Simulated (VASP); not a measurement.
# SiGe (P6_3mc) in VASP: further runs, part 2 of 2

VASP 6.6.1. Earlier steps stand in the parts before.

**3. Electron localisation function, vdW-DF-cx**

The input, INCAR:

```
AGGAC = 0.0
ALGO = Normal
EDIFF = 1E-6
ENCUT = 900
GGA = CX
ISIF = 2
ISMEAR = 0
LASPH = T
LCHARG = T
LELF = T
LREAL = F
LUSE_VDW = T
LWAVE = F
NELM = 80
PREC = Accurate
SIGMA = 0.01
```

The input, KPOINTS:

```
k-points
0
Gamma
  8 8 4
```

The input, POSCAR:

```
SiGe
1.0
    3.9044512986      0.0000000000      0.0000000000
   -1.9522256493      3.3813540124      0.0000000000
    0.0000000000      0.0000000000      6.4507830000
Ge Si
2 2
Direct
    0.3333333333      0.6666666667      0.0003920000
    0.6666666667      0.3333333333      0.5003920000
    0.3333333333      0.6666666667      0.3746070000
    0.6666666667      0.3333333333      0.8746070000
```

Potentials or basis: VASP PAW PBE potentials, release 64 (Ge_h, Si).

Started as:

```console
> cat potpaw_PBE.64/Ge_h/POTCAR potpaw_PBE.64/Si/POTCAR > POTCAR
> mpirun -np 1 vasp_std > vasp.out
```

OUTCAR:

```text
EDIFF = 1E-6
   ENCUT = 900
   GGA = CX
   ISIF = 2
   ISMEAR = 0
   LASPH = T
   LREAL = F
   NELM = 80
   PREC = Accurate

 ion  position               nearest neighbor table
   1  0.333  0.667  0.000-   4 2.40   4 2.40   4 2.40   3 2.41
   2  0.667  0.333  0.500-   3 2.40   3 2.40   3 2.40   4 2.41
   3  0.333  0.667  0.375-   2 2.40   2 2.40   2 2.40   1 2.41
   4  0.667  0.333  0.875-   1 2.40   1 2.40   1 2.40   2 2.41

  LATTYP: Found a hexagonal cell.
 ALAT       =     3.9044512986
 C/A-ratio  =     1.6521612146

  Lattice vectors:

 A1 = (   3.9044512986,   0.0000000000,   0.0000000000)
 A2 = (  -1.9522256493,   3.3813540124,   0.0000000000)
 A3 = (   0.0000000000,   0.0000000000,   6.4507830000)

Analysis of symmetry for initial positions (statically):
=====================================================================
 Subroutine PRICEL returns:
 Original cell was already a primitive cell.

 Routine SETGRP: Setting up the symmetry group for a
 hexagonal supercell.

 Subroutine GETGRP returns: Found 12 space group operations
 (whereof  6 operations were pure point group operations)
 out of a pool of 24 trial point group operations.

The static configuration has the point symmetry C_3v.
 The point group associated with its full space group is C_6v.

Analysis of symmetry for dynamics (positions and initial velocities):
=====================================================================
 Subroutine PRICEL returns:
 Original cell was already a primitive cell.

 Routine SETGRP: Setting up the symmetry group for a
 hexagonal supercell.

 Subroutine GETGRP returns: Found 12 space group operations
 (whereof  6 operations were pure point group operations)
 out of a pool of 24 trial point group operations.

The dynamic configuration has the point symmetry C_3v.
 The point group associated with its full space group is C_6v.

 Subroutine INISYM returns: Found 12 space group operations
[... 123 lines left out ...]
  Fermi-wavevector in a.u.,A,eV,Ry     =   1.228631  2.321775 20.538443  1.509533
  Thomas-Fermi vector in A             =   2.363549
   LORBIT       =      0    0 simple, 1 ext, 2 COOP (PROOUT), +10 PAW based schemes
   GGA     = CX    functional components
   LHFCALC =     F    Hartree Fock is set to
   AEXX    =    0.0000 exact exchange contribution
   IVDW_NL    =     1    kernel type
   BPARAM     = 6.3000
   IVDW    =     0    specifies the selected vdW correction
   LEPSILON=     F    determine dielectric tensor
   LRPA    =     F    only Hartree local field effects (RPA)
 non-spin polarized calculation
 Gauss-broadening in eV      SIGMA  =   0.01
  energy-cutoff  :      900.00
  volume of cell :       85.17
 maximum number of plane-waves:      5275
 NGX is ok and might be reduce to    40
   NGX = 19   NGY = 19   NGZ = 31

 number of electron      35.9999990 magnetization

 Free energy of the ion-electron system (eV)
  ---------------------------------------------------
  ext. energy  EPLUGINS =         0.00000000
  ---------------------------------------------------
  free energy    TOTEN  =       -10.23000091 eV

  energy without entropy =      -10.23000091  energy(sigma->0) =      -10.23000091

 E-fermi :   6.0905     XC(G=0):  -9.7651

 val. band max:        6.0253353002   @ k =   0.0000   0.0000   0.0000
 cond. band min:       6.4474555885   @ k =   0.5000  -0.0000   0.0000
 fundamental gap:      0.4221202882
 Fermi energy:         6.0905112874

 k-point     1 :       0.0000    0.0000    0.0000
  band No.  band energies     occupation
      1     -18.5583      2.00000
      2     -18.5583      2.00000
      3     -18.5545      2.00000
      4     -18.5545      2.00000
      5     -18.5516      2.00000
      6     -18.5516      2.00000
[... 589 lines left out ...]
     21       8.4002      0.00000
     22       8.4002      0.00000

 [... further k-points ...]

------------------------ aborting loop because EDIFF is reached ----------------------------------------

  FORCE on cell =-STRESS in cart. coord.  units (eV):
  Direction    XX          YY          ZZ          XY          YZ          ZX
  --------------------------------------------------------------------------------------
  -------------------------------------------------------------------------------------
  Total        0.1992960      0.1992960      0.1764988      0.0000000      0.0000000      0.0000000
  in kB        3.7492651      3.7492651      3.3203915      0.0000000      0.0000000      0.0000000
  external PRESSURE =       3.6063072 kB  Pullay stress =       0.0000000 kB

 VOLUME and BASIS-vectors are now :
 -----------------------------------------------------------------------------
  energy-cutoff  :      900.00
  volume of cell :       85.17
      direct lattice vectors                 reciprocal lattice vectors
     3.904451299  0.000000000  0.000000000     0.256117934  0.147869758  0.000000000
    -1.952225649  3.381354012  0.000000000     0.000000000  0.295739516  0.000000000
     0.000000000  0.000000000  6.450783000     0.000000000  0.000000000  0.155019941

 POSITION                                       TOTAL-FORCE (eV/Angst)
 -----------------------------------------------------------------------------------
     -0.00000      2.25424      0.00253         0.000000      0.000000      0.022541
      1.95223      1.12712      3.22792        -0.000000     -0.000000      0.022541
     -0.00000      2.25424      2.41651         0.000000      0.000000     -0.022541
      1.95223      1.12712      5.64190        -0.000000     -0.000000     -0.022541
 -----------------------------------------------------------------------------------
    total drift:                               -0.000000      0.000000      0.001211

  FREE ENERGIE OF THE ION-ELECTRON SYSTEM (eV)
  ---------------------------------------------------
  free  energy   TOTEN  =       -10.2300009126 eV

  energy  without entropy=      -10.2300009126  energy(sigma->0) =      -10.23000091

Total vdW correction in eV:      7.4635568
```

OSZICAR:

```text
N       E                     dE             d eps       ncg     rms          rms(c)
DAV:   1     0.350860890650E+03    0.35086E+03   -0.26407E+04  1326   0.311E+03
DAV:   2     0.288807557583E+02   -0.32198E+03   -0.31731E+03  1326   0.657E+02
DAV:   3    -0.934040274375E+01   -0.38221E+02   -0.37661E+02  1590   0.201E+02
DAV:   4    -0.104627029709E+02   -0.11223E+01   -0.11213E+01  1538   0.395E+01
DAV:   5    -0.104879183467E+02   -0.25215E-01   -0.25213E-01  1680   0.576E+00    0.538E+00
DAV:   6    -0.103136936063E+02    0.17422E+00   -0.96385E-02  1500   0.294E+00    0.323E+00
DAV:   7    -0.102272238076E+02    0.86470E-01   -0.20279E-01  1458   0.353E+00    0.239E-01
DAV:   8    -0.102296482729E+02   -0.24245E-02   -0.14002E-02  1578   0.170E+00    0.920E-02
DAV:   9    -0.102298337247E+02   -0.18545E-03   -0.95469E-04  1684   0.490E-01    0.738E-02
DAV:  10    -0.102300052753E+02   -0.17155E-03   -0.24680E-04  1446   0.204E-01    0.316E-02
DAV:  11    -0.102299977014E+02    0.75739E-05   -0.86424E-05  1658   0.147E-01    0.579E-03
DAV:  12    -0.102300008289E+02   -0.31274E-05   -0.55814E-06  1176   0.184E-02    0.277E-03
DAV:  13    -0.102300009126E+02   -0.83768E-07   -0.35625E-07  1002   0.742E-03
   1 F= -.10230001E+02 E0= -.10230001E+02  d E =-.156892E-22
```

Run time: 3.8 min. Hardware: 1 thread of AMD EPYC 7R13 (Zen 3), shared host; peak memory 0.83 GiB.

Results:

```yaml
Free_energy: -10.2300 eV
Pressure: 0.4 GPa
Largest_force: 0.023 eV/Å
Band_gap_on_the_k_mesh: 0.42 eV, indirect (least direct gap 0.46 eV)
```

Forces in eV/Å, atoms in the order of the input:
```
Ge   0.000  0.000  0.023
Ge   0.000  0.000  0.023
Si   0.000  0.000 -0.023
Si   0.000  0.000 -0.023
```

Levels at points of the mesh, in eV from the valence-band top:
| k point | band 14 | band 15 | band 16 | band 17 | band 18 | band 19 | band 20 | band 21 | band 22 |
| --- | --- | --- | --- | --- | --- | --- | --- | --- | --- |
| (0.00, 0.00, 0.00) | -1.57 | -1.57 | -0.31 | 0.00 | 0.00 | 0.46 | 1.49 | 2.06 | 2.06 |
| (0.50, 0.00, 0.00) | -6.38 | -4.73 | -3.16 | -2.99 | -1.52 | 0.42 | 2.00 | 3.25 | 3.35 |
| (0.00, 0.00, 0.50) | -4.55 | -0.96 | -0.96 | -0.96 | -0.96 | 1.25 | 1.25 | 3.10 | 3.10 |
| (0.50, 0.00, 0.50) | -7.57 | -2.58 | -2.58 | -2.50 | -2.50 | 0.67 | 0.67 | 1.85 | 1.85 |

Caveat: the PAW data sets were made with another functional, which shifts forces and pressure a little. A k mesh can miss the band edges.

**4. The reference run**

An earlier run on the cell as given: functional PBEsol; potentials or basis VASP PAW PBE potentials, release 64 (Ge_d, Si); cutoff 520 eV; k mesh 8 × 8 × 4; occupations fermi-dirac, width 0.05 eV; no spin polarisation.

* Pressure: -0.3 GPa
* Largest force: 0.010 eV/Å
* Band gap on the k mesh: 0.35 eV, indirect (least direct gap 0.40 eV)

**5. Summary**

| task | level | potentials or basis | cell | cutoff (eV) | smearing | ladder | gap on the mesh (eV) | pressure (GPa) | largest force (eV/Å) |
| --- | --- | --- | --- | --- | --- | --- | --- | --- | --- |
| single point | revPBE+D3(BJ) | VASP PAW PBE potentials, release 64 (Ge_d, Si) | volume scaled by 0.92 | 520 | fermi-dirac 0.02 eV | - | 0.34 | 6.5 | 0.06 |
| electron localisation function | vdW-DF-cx | VASP PAW PBE potentials, release 64 (Ge_h, Si) | as given | 900 | gaussian 0.01 eV | - | 0.42 | 0.4 | 0.02 |
| single point | PBEsol | VASP PAW PBE potentials, release 64 (Ge_d, Si) | as given | 520 | fermi-dirac 0.05 eV | free | 0.35 | -0.3 | 0.01 |

Alike in all rows: no spin polarisation; k mesh 8 × 8 × 4.

Caveats: the PAW data sets were made with another functional, which shifts forces and pressure a little.

Absolute energies hang on the potentials; compare differences alone.
